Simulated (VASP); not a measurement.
# ZnSn3 (Fm-3m) in VASP: a series of runs

Aim: see how the results for ZnSn3 move with the level of theory and the settings. Levels: BLYP, PBEsol, LDA. Tasks: single point.

Program: VASP 6.6.1. These are calculated values, not measurements. Logs are shortened: lines on timing, memory, paths and dates and some standing lists are left out, and cuts for length are marked.

**1. The cell of the first run**

The structure is cubic, space group Fm-3m (No. 225). Conventional cell: a = 7.401 Å, b = 7.401 Å, c = 7.401 Å, α = 90.00°, β = 90.00°, γ = 90.00°. Within 4.2 Å of Zn (site symmetry m-3m) lie 14 Sn at 3.20 to 3.70 Å. Sn (site symmetry -43m) has 4 Zn at 3.20 Å and 10 Sn at 3.20 to 3.70 Å within 4.2 Å. Sn (site symmetry m-3m) has 8 Sn at 3.20 Å and 6 Zn at 3.70 Å within 4.2 Å.

**2. Single point, BLYP**

The input, INCAR:

```
AGGAC = 1.0
AGGAX = 1.0
ALDAC = 0.0
ALDAX = 1.0
ALGO = Normal
EDIFF = 1E-6
ENCUT = 500
GGA = B5
GGA_COMPAT = False
ISIF = 2
ISMEAR = -1
LASPH = True
LCHARG = False
LREAL = False
LWAVE = False
NBANDS = 35
NELM = 120
PREC = Accurate
SIGMA = 0.1
```

The input, KPOINTS:

```
k-points
0
Gamma
  5 5 5
```

The input, POSCAR:

```
ZnSn3
1.0
    0.0000000000      3.7006940000      3.7006940000
    3.7006940000      0.0000000000      3.7006940000
    3.7006940000      3.7006940000      0.0000000000
Zn Sn
1 3
Direct
    0.0000000000      0.0000000000      0.0000000000
    0.2500000000      0.2500000000      0.2500000000
    0.7500000000      0.7500000000      0.7500000000
    0.5000000000      0.5000000000      0.5000000000
```

Potentials or basis: VASP PAW PBE potentials, release 64 (Zn, Sn_d).

Started as:

```bash
$ cat potpaw_PBE.64/Zn/POTCAR potpaw_PBE.64/Sn_d/POTCAR > POTCAR
$ mpirun -np 1 vasp_std > vasp.out
```

OUTCAR:

```text
EDIFF = 1E-6
   ENCUT = 500
   GGA = B5
   ISIF = 2
   ISMEAR = -1
   LASPH = True
   LREAL = False
   NELM = 120
   PREC = Accurate

 ion  position               nearest neighbor table
   1  0.000  0.000  0.000-   3 3.20   3 3.20   3 3.20   2 3.20   3 3.20   2 3.20   2 3.20   2 3.20

   2  0.250  0.250  0.250-   1 3.20   1 3.20   1 3.20   1 3.20   4 3.20   4 3.20   4 3.20   4 3.20
                             3 3.70   3 3.70   3 3.70   3 3.70   3 3.70   3 3.70
   3  0.750  0.750  0.750-   4 3.20   4 3.20   4 3.20   1 3.20   4 3.20   1 3.20   1 3.20   1 3.20
                             2 3.70   2 3.70   2 3.70   2 3.70   2 3.70   2 3.70
   4  0.500  0.500  0.500-   2 3.20   2 3.20   2 3.20   2 3.20   3 3.20   3 3.20   3 3.20   3 3.20

  LATTYP: Found a face centered cubic cell.
 ALAT       =     7.4013880000

  Lattice vectors:

 A1 = (   0.0000000000,   3.7006940000,   3.7006940000)
 A2 = (   3.7006940000,   0.0000000000,   3.7006940000)
 A3 = (   3.7006940000,   3.7006940000,   0.0000000000)

Analysis of symmetry for initial positions (statically):
=====================================================================
 Subroutine PRICEL returns:
 Original cell was already a primitive cell.

 Routine SETGRP: Setting up the symmetry group for a
 face centered cubic supercell.

 Subroutine GETGRP returns: Found 48 space group operations
 (whereof 48 operations were pure point group operations)
 out of a pool of 48 trial point group operations.

The static configuration has the point symmetry O_h .

Analysis of symmetry for dynamics (positions and initial velocities):
=====================================================================
 Subroutine PRICEL returns:
 Original cell was already a primitive cell.

 Routine SETGRP: Setting up the symmetry group for a
 face centered cubic supercell.

 Subroutine GETGRP returns: Found 48 space group operations
 (whereof 48 operations were pure point group operations)
 out of a pool of 48 trial point group operations.

The dynamic configuration has the point symmetry O_h .

 Subroutine INISYM returns: Found 48 space group operations
 (whereof 48 operations are pure point group operations),
 and found     1 'primitive' translations

----------------------------------------------------------------------------------------

                                     Primitive cell

  volume of cell :     101.3630

  direct lattice vectors                    reciprocal lattice vectors
     0.000000000  3.700694000  3.700694000    -0.135109793  0.135109793  0.135109793
     3.700694000  0.000000000  3.700694000     0.135109793 -0.135109793  0.135109793
     3.700694000  3.700694000  0.000000000     0.135109793  0.135109793 -0.135109793

  length of vectors
     5.233571645  5.233571645  5.233571645     0.234017026  0.234017026  0.234017026

  position of ions in fractional coordinates (direct lattice)
     0.000000000  0.000000000  0.000000000
     0.250000000  0.250000000  0.250000000
     0.750000000  0.750000000  0.750000000
     0.500000000  0.500000000  0.500000000

  ion indices of the primitive-cell ions
   primitive index   ion index
                 1           1
                 2           2
                 3           3
                 4           4

----------------------------------------------------------------------------------------

 KPOINTS: k-points

Automatic generation of k-mesh.
 Grid dimensions read from file:
 generate k-points for:    5    5    5

 Generating k-lattice:

  Cartesian coordinates                     Fractional coordinates (reciprocal lattice)
    -0.027021959  0.027021959  0.027021959     0.200000000  0.000000000  0.000000000
     0.027021959 -0.027021959  0.027021959     0.000000000  0.200000000  0.000000000
     0.027021959  0.027021959 -0.027021959     0.000000000  0.000000000  0.200000000

  Length of vectors
     0.046803405  0.046803405  0.046803405

  Shift w.r.t. Gamma in fractional coordinates (k-lattice)
     0.000000000  0.000000000  0.000000000

 Subroutine IBZKPT returns following result:
 ===========================================

 Found     10 irreducible k-points:

 Following reciprocal coordinates:
            Coordinates               Weight
  0.000000  0.000000  0.000000      1.000000
  0.200000  0.000000  0.000000      8.000000
  0.400000  0.000000  0.000000      8.000000
  0.200000  0.200000  0.000000      6.000000
  0.400000  0.200000  0.000000     24.000000
 -0.400000  0.200000  0.000000     24.000000
 -0.200000  0.200000  0.000000     12.000000
  0.400000  0.400000  0.000000      6.000000
 -0.400000  0.400000  0.000000     12.000000
 -0.400000  0.400000  0.200000     24.000000
   k-points           NKPTS =     10   k-points in BZ     NKDIM =     10   number of bands    NBANDS=     35
   number of dos      NEDOS =    301   number of ions     NIONS =      4
   total plane-waves  NPLWV =  64000
   dimension x,y,z NGX =    40 NGY =   40 NGZ =   40
   dimension x,y,z NGXF=    80 NGYF=   80 NGZF=   80
   ions per type =               1   3
   NGX,Y,Z   is equivalent  to a cutoff of  12.71, 12.71, 12.71 a.u.
   NGXF,Y,Z  is equivalent  to a cutoff of  25.41, 25.41, 25.41 a.u.
 SYSTEM =  unknown system
   PREC   = accura    normal or accurate (medium, high low for compatibility)
   ISTART =      0    job   : 0-new  1-cont  2-samecut
   ICHARG =      2    charge: 1-file 2-atom 10-const
   ISPIN  =      1    spin polarized calculation?
   LNONCOLLINEAR =      F non collinear calculations
   LSORBIT =      F    spin-orbit coupling
   LASPH  =      T    aspherical Exc in radial PAW
   ENCUT  =  500.0 eV  36.75 Ry    6.06 a.u.   9.54  9.54  9.54*2*pi/ulx,y,z
   NELM   =    120;   NELMIN=  2; NELMDL= -5     # of ELM steps
   EDIFF  = 0.1E-05   stopping-criterion for ELM
   LREAL  =      F    real-space projection
   EDIFFG = 0.1E-04   stopping-criterion for IOM
   NSW    =      0    number of steps for IOM
   IBRION =     -1    ionic relax: 0-MD 1-quasi-New 2-CG
   NFREE  =      0    steps in history (QN), initial steepest desc. (CG)
   ISIF   =      2    stress and relaxation
   ISYM   =      2    0-nonsym 1-usesym 2-fastsym
   POTIM  = 0.5000    time-step for ionic-motion
   TEBEG  =    0.0;   TEEND  =   0.0 temperature during run
   PSTRESS=    0.0 pullay stress
   NELECT =      54.0000    total number of electrons
   NUPDOWN=      -1.0000    fix difference up-down
   EMIN   =  10.00;   EMAX   =-10.00  energy-range for DOS
   EFERMI =   0.00;   METHOD = LEGACY
   ISMEAR =    -1;   SIGMA  =   0.10  broadening in eV -4-tet -1-fermi 0-gaus
   EFERMI_NEDOS =   21; number of points for ismear=-14 and -15
   IALGO  =     38    algorithm
   IMIX   =      4    mixing-type and parameters
     AMIX     =   0.40;   BMIX     =  1.00
     AMIX_MAG =   1.60;   BMIX_MAG =  1.00
  volume/ion in A,a.u.               =      25.34       171.01
  Fermi-wavevector in a.u.,A,eV,Ry     =   1.327128  2.507909 23.963527  1.761270
  Thomas-Fermi vector in A             =   2.456464
   LORBIT       =      0    0 simple, 1 ext, 2 COOP (PROOUT), +10 PAW based schemes
   GGA     = B5    functional components
   LHFCALC =     F    Hartree Fock is set to
   AEXX    =    0.0000 exact exchange contribution
   IVDW    =     0    specifies the selected vdW correction
   LEPSILON=     F    determine dielectric tensor
   LRPA    =     F    only Hartree local field effects (RPA)
 non-spin polarized calculation
  energy-cutoff  :      500.00
  volume of cell :      101.36
 maximum number of plane-waves:      2637
 NGX is ok and might be reduce to    40
   NGX = 19   NGY = 19   NGZ = 19

 number of electron      54.0000001 magnetization

 Free energy of the ion-electron system (eV)
  ---------------------------------------------------
  ext. energy  EPLUGINS =         0.00000000
  ---------------------------------------------------
  free energy    TOTEN  =        -9.09028212 eV

  energy without entropy =       -9.05320910  energy(sigma->0) =       -9.07174561

 E-fermi :   7.4187     XC(G=0):  -9.7336

 val. band max:        7.1521657440   @ k =   0.0000   0.0000   0.0000
 cond. band min:       7.4735342106   @ k =  -0.4000   0.2000   0.0000
 fundamental gap:      0.3213684666
 Fermi energy:         7.4186938514

 k-point     1 :       0.0000    0.0000    0.0000
  band No.  band energies     occupation
      1     -14.2944      2.00000
      2     -14.2944      2.00000
      3     -14.2874      2.00000
      4     -14.2874      2.00000
      5     -14.2874      2.00000
      6     -14.2373      2.00000
[... 27 lines left out ...]
     34      12.1968      0.00000
     35      12.1968      0.00000

 k-point     2 :       0.2000    0.0000    0.0000
  band No.  band energies     occupation
      1     -14.2987      2.00000
      2     -14.2987      2.00000
      3     -14.2953      2.00000
      4     -14.2805      2.00000
      5     -14.2805      2.00000
      6     -14.2290      2.00000
[... 27 lines left out ...]
     34      13.4339      0.00000
     35      13.4339      0.00000

 k-point     3 :       0.4000    0.0000    0.0000
  band No.  band energies     occupation
      1     -14.3131      2.00000
      2     -14.3131      2.00000
      3     -14.2881      2.00000
      4     -14.2476      2.00000
      5     -14.2476      2.00000
      6     -14.2187      2.00000
[... 27 lines left out ...]
     34      12.9745      0.00000
     35      12.9745      0.00000
[... 191 lines left out ...]
 k-point     9 :      -0.4000    0.4000    0.0000
  band No.  band energies     occupation
      1     -14.3216      2.00000
      2     -14.3140      2.00000
      3     -14.2797      2.00000
      4     -14.2606      2.00000
      5     -14.2398      2.00000
      6     -14.2250      2.00000
[... 27 lines left out ...]
     34      13.4126      0.00000
     35      13.6700      0.00000

 k-point    10 :      -0.4000    0.4000    0.2000
  band No.  band energies     occupation
      1     -14.3178      2.00000
      2     -14.3095      2.00000
      3     -14.2885      2.00000
      4     -14.2541      2.00000
      5     -14.2435      2.00000
      6     -14.2282      2.00000
[... 27 lines left out ...]
     34      13.7250      0.00000
     35      13.7745      0.00000

------------------------ aborting loop because EDIFF is reached ----------------------------------------

  FORCE on cell =-STRESS in cart. coord.  units (eV):
  Direction    XX          YY          ZZ          XY          YZ          ZX
  --------------------------------------------------------------------------------------
  -------------------------------------------------------------------------------------
  Total        2.7649699      2.7649699      2.7649699     -0.0000000     -0.0000000      0.0000000
  in kB       43.7040286     43.7040286     43.7040286     -0.0000000     -0.0000000      0.0000000
  external PRESSURE =      43.7040286 kB  Pullay stress =       0.0000000 kB

 VOLUME and BASIS-vectors are now :
 -----------------------------------------------------------------------------
  energy-cutoff  :      500.00
  volume of cell :      101.36
      direct lattice vectors                 reciprocal lattice vectors
     0.000000000  3.700694000  3.700694000    -0.135109793  0.135109793  0.135109793
     3.700694000  0.000000000  3.700694000     0.135109793 -0.135109793  0.135109793
     3.700694000  3.700694000  0.000000000     0.135109793  0.135109793 -0.135109793

 POSITION                                       TOTAL-FORCE (eV/Angst)
 -----------------------------------------------------------------------------------
      0.00000      0.00000      0.00000        -0.000000     -0.000000     -0.000000
      1.85035      1.85035      1.85035        -0.000000      0.000000      0.000000
      5.55104      5.55104      5.55104         0.000000     -0.000000     -0.000000
      3.70069      3.70069      3.70069        -0.000000     -0.000000     -0.000000
 -----------------------------------------------------------------------------------
    total drift:                               -0.000000      0.000000      0.000000

  FREE ENERGIE OF THE ION-ELECTRON SYSTEM (eV)
  ---------------------------------------------------
  free  energy   TOTEN  =        -9.0902821238 eV

  energy  without entropy=       -9.0532090961  energy(sigma->0) =       -9.07174561
```

Wall time 30 s (1 thread of Intel Xeon 6975P-C (Granite Rapids), shared host); peak memory 0.24 GiB.

What came out:

```yaml
Free_energy: -9.0903 eV
Pressure: 4.4 GPa
Band_gap_on_the_k_mesh: zero (bands 27 and 28 overlap by 3.26 eV)
```

Caveat: the cell stands under pressure; the PAW data sets were made with another functional, which shifts forces and pressure a little; spin-orbit coupling is left out, which moves the levels of the heavy elements.

**3. Single point, PBEsol**

The input, INCAR:

```
PREC = Accurate ; ENCUT = 500
EDIFF = 1E-6 ; ISMEAR = -1
SIGMA = 0.1 ; LREAL = F
LASPH = T ; NELM = 120
ALGO = Normal ; ISIF = 2
LWAVE = F ; LCHARG = T
GGA = PS ; LELF = T
LVHAR = T ; NBANDS = 35
GGA_COMPAT = F
```

The input, KPOINTS:

```
Automatic mesh
0
Gamma
  5 5 5
```

POSCAR is that of step 2.

Potentials or basis: VASP PAW PBE potentials, release 64 (Zn, Sn_d).

Started as:

```bash
$ cat potpaw_PBE.64/Zn/POTCAR potpaw_PBE.64/Sn_d/POTCAR > POTCAR
$ mpirun -np 1 vasp_std > vasp.out
```

Wall time 21 s (1 thread of Intel Xeon 6975P-C (Granite Rapids), shared host); peak memory 0.24 GiB.

The run converged. Its results:

* Free energy: -14.0354 eV
* Pressure: -3.0 GPa
* Band gap on the k mesh: zero (bands 27 and 28 overlap by 3.40 eV)

Levels at points of the mesh, in eV from the Fermi level:
```
           k point  band 23  band 24  band 25  band 26  band 27  band 28  band 29  band 30  band 31  band 32
(0.00, 0.00, 0.00)    -3.67    -1.19    -1.19    -1.19    -1.01    -1.01    -1.01     0.04     0.77     0.77
```

Caveat: the cell stands under tension; the PAW data sets were made with another functional, which shifts forces and pressure a little; spin-orbit coupling is left out, which moves the levels of the heavy elements.

(Part 1 of 2 ends here.)
